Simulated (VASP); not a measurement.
A run of VASP 6.6.1:

Contents of INCAR:

```
ADDGRID = F ; ALGO = Normal
EDIFF = 1E-8 ; ENCUT = 900
ISIF = 2 ; ISMEAR = 0
LASPH = T ; LCHARG = F
LMIXTAU = T ; LREAL = F
LWAVE = F ; METAGGA = R2SCAN
NELM = 100 ; PREC = Accurate
SIGMA = 0.05
```

The input KPOINTS:

```
k-points
0
Gamma
  12 12 10
```

The input POSCAR:

```
YHSe
1.0
    3.8409313358      0.0000000000      0.0000000000
   -1.9204656679      3.3263441110      0.0000000000
    0.0000000000      0.0000000000      3.9155495600
Y Se H
1 1 1
Direct
    0.0000000000      0.0000000000      0.0000000000
    0.6666666667      0.3333333333      0.5000000000
    0.3333333333      0.6666666667      0.0000000000
```

Potentials or basis: VASP PAW PBE potentials, release 64 (Y_sv, Se, H).

The run is started by

```console
$ cat potpaw_PBE.64/Y_sv/POTCAR potpaw_PBE.64/Se/POTCAR potpaw_PBE.64/H/POTCAR > POTCAR
$ mpirun -np 1 vasp_std > vasp.out
```

Hardware: 1 thread of Intel(R) Xeon(R) 6975P-C (Granite Rapids), with other jobs on the host.

How long does it take, and how much memory?

Wall time 6.8 min on 1 thread of Intel(R) Xeon(R) 6975P-C (Granite Rapids) (shared host), peak memory 0.46 GiB. Counts: scf iterations 22, k points 114.
